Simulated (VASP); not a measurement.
# C in VASP: further runs

C is run at these levels: PBE; tasks: single point, molecular dynamics.

Everything below comes from runs of VASP 6.6.1. Logs are shortened: lines on timing, memory, paths and dates and some standing lists are left out, and cuts for length are marked.

## Step 1: The cell of the first run

The structure is cubic, space group Fd-3m (No. 227). The conventional cell has a = 3.567 Å, b = 3.567 Å, c = 3.567 Å, α = 90.00°, β = 90.00°, γ = 90.00°. C (site symmetry -43m) has 4 C at 1.54 Å within 2.1 Å.

## Step 2: Single point, PBE

INCAR reads:

```
PREC = Accurate
ENCUT = 520
EDIFF = 1E-7
ISMEAR = 0
SIGMA = 0.1
LREAL = Auto
LASPH = T
NELM = 80
ALGO = Normal
ISIF = 2
LWAVE = F
LCHARG = F
GGA = PE
ISYM = 0
NBANDS = 46
```

KPOINTS reads:

```
Automatic mesh
0
Gamma
  2 2 2
  0.5 0.5 0.5
```

POSCAR reads:

```
C
1.0
    3.5668000000      0.0000000000      3.5668000000
    3.5668000000      3.5668000000      0.0000000000
    0.0000000000      3.5668000000      3.5668000000
C
16
Direct
    0.2500000000      0.2500000000      0.2500000000
    0.2500000000      0.7500000000      0.2500000000
    0.7500000000      0.2500000000      0.2500000000
    0.7500000000      0.7500000000      0.2500000000
    0.2500000000      0.2500000000      0.7500000000
    0.2500000000      0.7500000000      0.7500000000
    0.7500000000      0.2500000000      0.7500000000
    0.7500000000      0.7500000000      0.7500000000
    0.3750000000      0.3750000000      0.3750000000
    0.3750000000      0.8750000000      0.3750000000
    0.8750000000      0.3750000000      0.3750000000
    0.8750000000      0.8750000000      0.3750000000
    0.3750000000      0.3750000000      0.8750000000
    0.3750000000      0.8750000000      0.8750000000
    0.8750000000      0.3750000000      0.8750000000
    0.8750000000      0.8750000000      0.8750000000
```

Potentials or basis: VASP PAW PBE potentials, release 64 (C).

The run is started by

```bash
$ cat potpaw_PBE.64/C/POTCAR > POTCAR
$ mpirun -np 1 vasp_std > vasp.out
```

OUTCAR:

```text
PREC = Accurate
   ENCUT = 520
   EDIFF = 1E-7
   ISMEAR = 0
   LREAL = Auto
   LASPH = T
   NELM = 80
   ISIF = 2
   GGA = PE
   ISYM = 0

 ion  position               nearest neighbor table
   1  0.250  0.250  0.250-  10 1.54  11 1.54  13 1.54   9 1.54
   2  0.250  0.750  0.250-   9 1.54  12 1.54  14 1.54  10 1.54
   3  0.750  0.250  0.250-   9 1.54  12 1.54  15 1.54  11 1.54
   4  0.750  0.750  0.250-  10 1.54  11 1.54  16 1.54  12 1.54
   5  0.250  0.250  0.750-   9 1.54  14 1.54  15 1.54  13 1.54
   6  0.250  0.750  0.750-  10 1.54  13 1.54  16 1.54  14 1.54
[... 8 lines left out ...]
  15  0.875  0.375  0.875-   3 1.54   5 1.54   8 1.54   7 1.54
  16  0.875  0.875  0.875-   4 1.54   6 1.54   7 1.54   8 1.54

IMPORTANT INFORMATION: All symmetrisations will be switched off!
NOSYMM: (Re-)initialisation of all symmetry stuff for point group C_1.

----------------------------------------------------------------------------------------

                                     Primitive cell

  volume of cell :      90.7541

  direct lattice vectors                    reciprocal lattice vectors
     3.566800000  0.000000000  3.566800000     0.140181675 -0.140181675  0.140181675
     3.566800000  3.566800000  0.000000000     0.140181675  0.140181675 -0.140181675
     0.000000000  3.566800000  3.566800000    -0.140181675  0.140181675  0.140181675

  length of vectors
     5.044216934  5.044216934  5.044216934     0.242801784  0.242801784  0.242801784

  position of ions in fractional coordinates (direct lattice)
     0.250000000  0.250000000  0.250000000
     0.250000000  0.750000000  0.250000000
     0.750000000  0.250000000  0.250000000
     0.750000000  0.750000000  0.250000000
     0.250000000  0.250000000  0.750000000
     0.250000000  0.750000000  0.750000000
[... 8 lines left out ...]
     0.875000000  0.375000000  0.875000000
     0.875000000  0.875000000  0.875000000

  ion indices of the primitive-cell ions
   primitive index   ion index
                 1           1
                 2           2
                 3           3
                 4           4
                 5           5
                 6           6
[... 8 lines left out ...]
                15          15
                16          16

----------------------------------------------------------------------------------------

 KPOINTS: Automatic mesh

Automatic generation of k-mesh.
 Grid dimensions read from file:
 generate k-points for:    2    2    2

 Generating k-lattice:

  Cartesian coordinates                     Fractional coordinates (reciprocal lattice)
     0.070090838 -0.070090838  0.070090838     0.500000000  0.000000000  0.000000000
     0.070090838  0.070090838 -0.070090838     0.000000000  0.500000000  0.000000000
    -0.070090838  0.070090838  0.070090838     0.000000000  0.000000000  0.500000000

  Length of vectors
     0.121400892  0.121400892  0.121400892

  Shift w.r.t. Gamma in fractional coordinates (k-lattice)
     0.500000000  0.500000000  0.500000000

 Subroutine IBZKPT returns following result:
 ===========================================

 Found     16 irreducible k-points:

 Following reciprocal coordinates:
            Coordinates               Weight
  0.250000  0.250000  0.250000      2.000000
  0.250000  0.000000  0.000000      2.000000
  0.000000  0.000000 -0.250000      2.000000
  0.000000  0.250000  0.000000      2.000000
 -0.250000  0.250000  0.250000      2.000000
  0.250000 -0.250000  0.250000      2.000000
[... 8 lines left out ...]
  0.000000  0.250000  0.500000      2.000000
  0.500000  0.250000  0.000000      2.000000
   k-points           NKPTS =     16   k-points in BZ     NKDIM =     16   number of bands    NBANDS=     46
   number of dos      NEDOS =    301   number of ions     NIONS =     16
   total plane-waves  NPLWV =  64000
   dimension x,y,z NGX =    40 NGY =   40 NGZ =   40
   dimension x,y,z NGXF=    80 NGYF=   80 NGZF=   80
   ions per type =              16
   NGX,Y,Z   is equivalent  to a cutoff of  13.18, 13.18, 13.18 a.u.
   NGXF,Y,Z  is equivalent  to a cutoff of  26.37, 26.37, 26.37 a.u.
 SYSTEM =  unknown system
   PREC   = accura    normal or accurate (medium, high low for compatibility)
   ISTART =      0    job   : 0-new  1-cont  2-samecut
   ICHARG =      2    charge: 1-file 2-atom 10-const
   ISPIN  =      1    spin polarized calculation?
   LNONCOLLINEAR =      F non collinear calculations
   LSORBIT =      F    spin-orbit coupling
   LASPH  =      T    aspherical Exc in radial PAW
   ENCUT  =  520.0 eV  38.22 Ry    6.18 a.u.   9.38  9.38  9.38*2*pi/ulx,y,z
   NELM   =     80;   NELMIN=  2; NELMDL= -5     # of ELM steps
   EDIFF  = 0.1E-06   stopping-criterion for ELM
   LREAL  =      T    real-space projection
   EDIFFG = 0.1E-05   stopping-criterion for IOM
   NSW    =      0    number of steps for IOM
   IBRION =     -1    ionic relax: 0-MD 1-quasi-New 2-CG
   NFREE  =      0    steps in history (QN), initial steepest desc. (CG)
   ISIF   =      2    stress and relaxation
   ISYM   =      0    0-nonsym 1-usesym 2-fastsym
   POTIM  = 0.5000    time-step for ionic-motion
   TEBEG  =    0.0;   TEEND  =   0.0 temperature during run
   PSTRESS=    0.0 pullay stress
   NELECT =      64.0000    total number of electrons
   NUPDOWN=      -1.0000    fix difference up-down
   EMIN   =  10.00;   EMAX   =-10.00  energy-range for DOS
   EFERMI =   0.00;   METHOD = LEGACY
   ISMEAR =     0;   SIGMA  =   0.10  broadening in eV -4-tet -1-fermi 0-gaus
   EFERMI_NEDOS =   21; number of points for ismear=-14 and -15
   IALGO  =     38    algorithm
   IMIX   =      4    mixing-type and parameters
     AMIX     =   0.40;   BMIX     =  1.00
     AMIX_MAG =   1.60;   BMIX_MAG =  1.00
  volume/ion in A,a.u.               =       5.67        38.28
  Fermi-wavevector in a.u.,A,eV,Ry     =   1.457178  2.753668 28.890189  2.123369
  Thomas-Fermi vector in A             =   2.574010
   LORBIT       =      0    0 simple, 1 ext, 2 COOP (PROOUT), +10 PAW based schemes
   GGA     = PE    functional components
   LHFCALC =     F    Hartree Fock is set to
   AEXX    =    0.0000 exact exchange contribution
   IVDW    =     0    specifies the selected vdW correction
   LEPSILON=     F    determine dielectric tensor
   LRPA    =     F    only Hartree local field effects (RPA)
 non-spin polarized calculation
 Gauss-broadening in eV      SIGMA  =   0.10
  energy-cutoff  :      520.00
  volume of cell :       90.75
 maximum number of plane-waves:      2451
 NGX is ok and might be reduce to    40
   NGX = 19   NGY = 19   NGZ = 19

 number of electron      63.9999994 magnetization

 Free energy of the ion-electron system (eV)
  ---------------------------------------------------
  ext. energy  EPLUGINS =         0.00000000
  ---------------------------------------------------
  free energy    TOTEN  =      -145.49519316 eV

  energy without entropy =     -145.49519316  energy(sigma->0) =     -145.49519316

 E-fermi :   9.5447     XC(G=0): -13.2506

 val. band max:        9.0768457196   @ k =   0.0000   0.0000  -0.2500
 cond. band min:      14.7027521717   @ k =   0.2500   0.2500   0.2500
 fundamental gap:      5.6259064521
 Fermi energy:         9.5446808442

 k-point     1 :       0.2500    0.2500    0.2500
  band No.  band energies     occupation
      1     -11.3153      2.00000
      2      -7.9660      2.00000
      3      -6.0282      2.00000
      4      -6.0282      2.00000
      5      -6.0282      2.00000
      6      -4.7308      2.00000
[... 36 lines left out ...]
     43      17.3444      0.00000
     44      17.3444      0.00000

 k-point     2 :       0.2500    0.0000    0.0000
  band No.  band energies     occupation
      1     -11.3153      2.00000
      2      -7.9660      2.00000
      3      -6.0282      2.00000
      4      -6.0282      2.00000
      5      -6.0282      2.00000
      6      -4.7308      2.00000
[... 36 lines left out ...]
     43      17.3444      0.00000
     44      17.3444      0.00000

 k-point     3 :       0.0000    0.0000   -0.2500
  band No.  band energies     occupation
      1     -11.3153      2.00000
      2      -7.9660      2.00000
      3      -6.0282      2.00000
      4      -6.0282      2.00000
      5      -6.0282      2.00000
      6      -4.7308      2.00000
[... 36 lines left out ...]
     43      17.3444      0.00000
     44      17.3444      0.00000

 k-point     4 :       0.0000    0.2500    0.0000
  band No.  band energies     occupation
      1     -11.3153      2.00000
      2      -7.9660      2.00000
      3      -6.0282      2.00000
      4      -6.0282      2.00000
      5      -6.0282      2.00000
      6      -4.7308      2.00000
[... 506 lines left out ...]
     43      19.0701      0.00000
     44      19.1530      0.00000

 k-point    15 :       0.0000    0.2500    0.5000
  band No.  band energies     occupation
      1     -10.1721      2.00000
      2      -9.0499      2.00000
      3      -7.9326      2.00000
      4      -6.8809      2.00000
      5      -6.8809      2.00000
      6      -5.0275      2.00000
[... 36 lines left out ...]
     43      19.0691      0.00000
     44      19.1544      0.00000

 k-point    16 :       0.5000    0.2500    0.0000
  band No.  band energies     occupation
      1     -10.1721      2.00000
      2      -9.0499      2.00000
      3      -7.9326      2.00000
      4      -6.8809      2.00000
      5      -6.8809      2.00000
      6      -5.0275      2.00000
[... 36 lines left out ...]
     43      19.0691      0.00000
     44      19.1557      0.00000
 [bands above 44 left out]

------------------------ aborting loop because EDIFF is reached ----------------------------------------

  FORCE on cell =-STRESS in cart. coord.  units (eV):
  Direction    XX          YY          ZZ          XY          YZ          ZX
  --------------------------------------------------------------------------------------
  -------------------------------------------------------------------------------------
  Total        1.5325033      1.5325025      1.5325085     -0.0000326     -0.0000136     -0.0000116
  in kB       27.0548866     27.0548737     27.0549788     -0.0005762     -0.0002398     -0.0002042
  external PRESSURE =      27.0549130 kB  Pullay stress =       0.0000000 kB

 VOLUME and BASIS-vectors are now :
 -----------------------------------------------------------------------------
  energy-cutoff  :      520.00
  volume of cell :       90.75
      direct lattice vectors                 reciprocal lattice vectors
     3.566800000  0.000000000  3.566800000     0.140181675 -0.140181675  0.140181675
     3.566800000  3.566800000  0.000000000     0.140181675  0.140181675 -0.140181675
     0.000000000  3.566800000  3.566800000    -0.140181675  0.140181675  0.140181675

 POSITION                                       TOTAL-FORCE (eV/Angst)
 -----------------------------------------------------------------------------------
      1.78340      1.78340      1.78340        -0.000001      0.000001      0.000001
      3.56680      3.56680      1.78340         0.000003     -0.000004      0.000007
      3.56680      1.78340      3.56680         0.000001      0.000010      0.000001
      5.35020      3.56680      3.56680        -0.000009     -0.000002      0.000002
      1.78340      3.56680      3.56680         0.000003     -0.000003      0.000001
      3.56680      5.35020      3.56680         0.000005     -0.000004      0.000003
[... 8 lines left out ...]
      4.45850      4.45850      6.24190         0.000000      0.000002     -0.000001
      6.24190      6.24190      6.24190        -0.000001     -0.000001     -0.000008
 -----------------------------------------------------------------------------------
    total drift:                               -0.000004     -0.000010      0.000005

  FREE ENERGIE OF THE ION-ELECTRON SYSTEM (eV)
  ---------------------------------------------------
  free  energy   TOTEN  =      -145.4951931603 eV

  energy  without entropy=     -145.4951931603  energy(sigma->0) =     -145.49519316
```

Run time: 3 min. Hardware: 1 thread of AMD EPYC 7R43 (Zen 3), shared host; peak memory 0.19 GiB.

What came out:

* Free energy: -145.4952 eV
* Pressure: 2.7 GPa
* Band gap on the k mesh: 5.63 eV

Caveat: the k points lie up to 0.76 Å⁻¹ apart. A k mesh can miss the band edges.

## Step 3: Single point, PBE (dynamics (nvt langevin) at 200 K, volume x 1.0, from the last frame before)

INCAR reads:

```
PREC = Accurate
ENCUT = 520
EDIFF = 1E-7
ISMEAR = -1
SIGMA = 0.02
LREAL = Auto
LASPH = T
NELM = 60
ALGO = Normal
ISIF = 2
LWAVE = F
LCHARG = T
GGA = PE
LELF = T
LVHAR = T
NBANDS = 46
```

KPOINTS is that of step 2.

POSCAR reads:

```
C
1.0
    3.5668000000      0.0000000000      3.5668000000
    3.5668000000      3.5668000000      0.0000000000
    0.0000000000      3.5668000000      3.5668000000
C
16
Direct
    0.2501827969      0.2199837389      0.2722263654
    0.2495343165      0.7314006953      0.2584980935
    0.7529457777      0.2355688572      0.2594617024
    0.7443526410      0.7306369855      0.2690857351
    0.2495793148      0.2250951834      0.7719298811
    0.2431723113      0.7243946955      0.7715248963
    0.7428798923      0.2330960525      0.7616395649
    0.7500128967      0.7255405405      0.7728238197
    0.3801756476      0.3559458058      0.3887886901
    0.3708952002      0.8496055288      0.3907101604
    0.8757667938      0.3548107547      0.3911455647
    0.8728650331      0.8509563194      0.3890579791
    0.3682847370      0.3512209824      0.8957552989
    0.3754530672      0.8467273186      0.8923505663
    0.8740288214      0.3524192554      0.8945528205
    0.8665314848      0.8615300830      0.8940912022
```

Potentials or basis: VASP PAW PBE potentials, release 64 (C).

The run is started by

```bash
$ cat potpaw_PBE.64/C/POTCAR > POTCAR
$ mpirun -np 1 vasp_std > vasp.out
```

It took 2.8 min on 1 thread of AMD EPYC 7R43 (Zen 3), shared host; peak memory 0.2 GiB.

Results (log left out):

* Free energy: -145.2359 eV
* Pressure: 2.9 GPa
* Largest force: 1.863 eV/Å
* Band gap on the k mesh: 5.46 eV

Forces on the atoms (eV/Å):
```
C    1.090  0.638 -0.418
C   -1.255  0.289  0.818
C   -1.681 -0.043  0.802
C    0.161 -0.387 -0.001
C    0.204 -0.798 -0.899
C    0.610 -0.030 -0.339
C    0.148  0.711  1.258
C    0.325 -0.629 -1.145
C   -1.273 -0.101 -0.233
C    0.098  0.770  0.572
C   -0.163 -0.198 -0.310
C    0.684  1.173  0.474
C    0.266 -0.006  0.296
C    0.683  0.276 -0.570
C    0.490 -0.565 -0.678
C   -0.387 -1.101  0.372
```

Stress tensor (GPa, compression positive):
```
 2.85 -0.10 -0.17
-0.10  2.91  0.37
-0.17  0.37  2.85
```

Levels at points of the mesh, in eV from the valence-band top:
```
           k point  band 28  band 29  band 30  band 31  band 32  band 33  band 34  band 35  band 36  band 37
(0.25, 0.25, 0.25)    -1.92    -1.91    -1.78    -0.04     0.00     5.48     5.56     5.65     6.98     7.03
```

Caveat: the k points lie up to 0.76 Å⁻¹ apart; forces of over 1 eV/Å act on the atoms, so gaps and moduli don't describe the material at rest. A k mesh can miss the band edges.

[end of part 1 of 2]
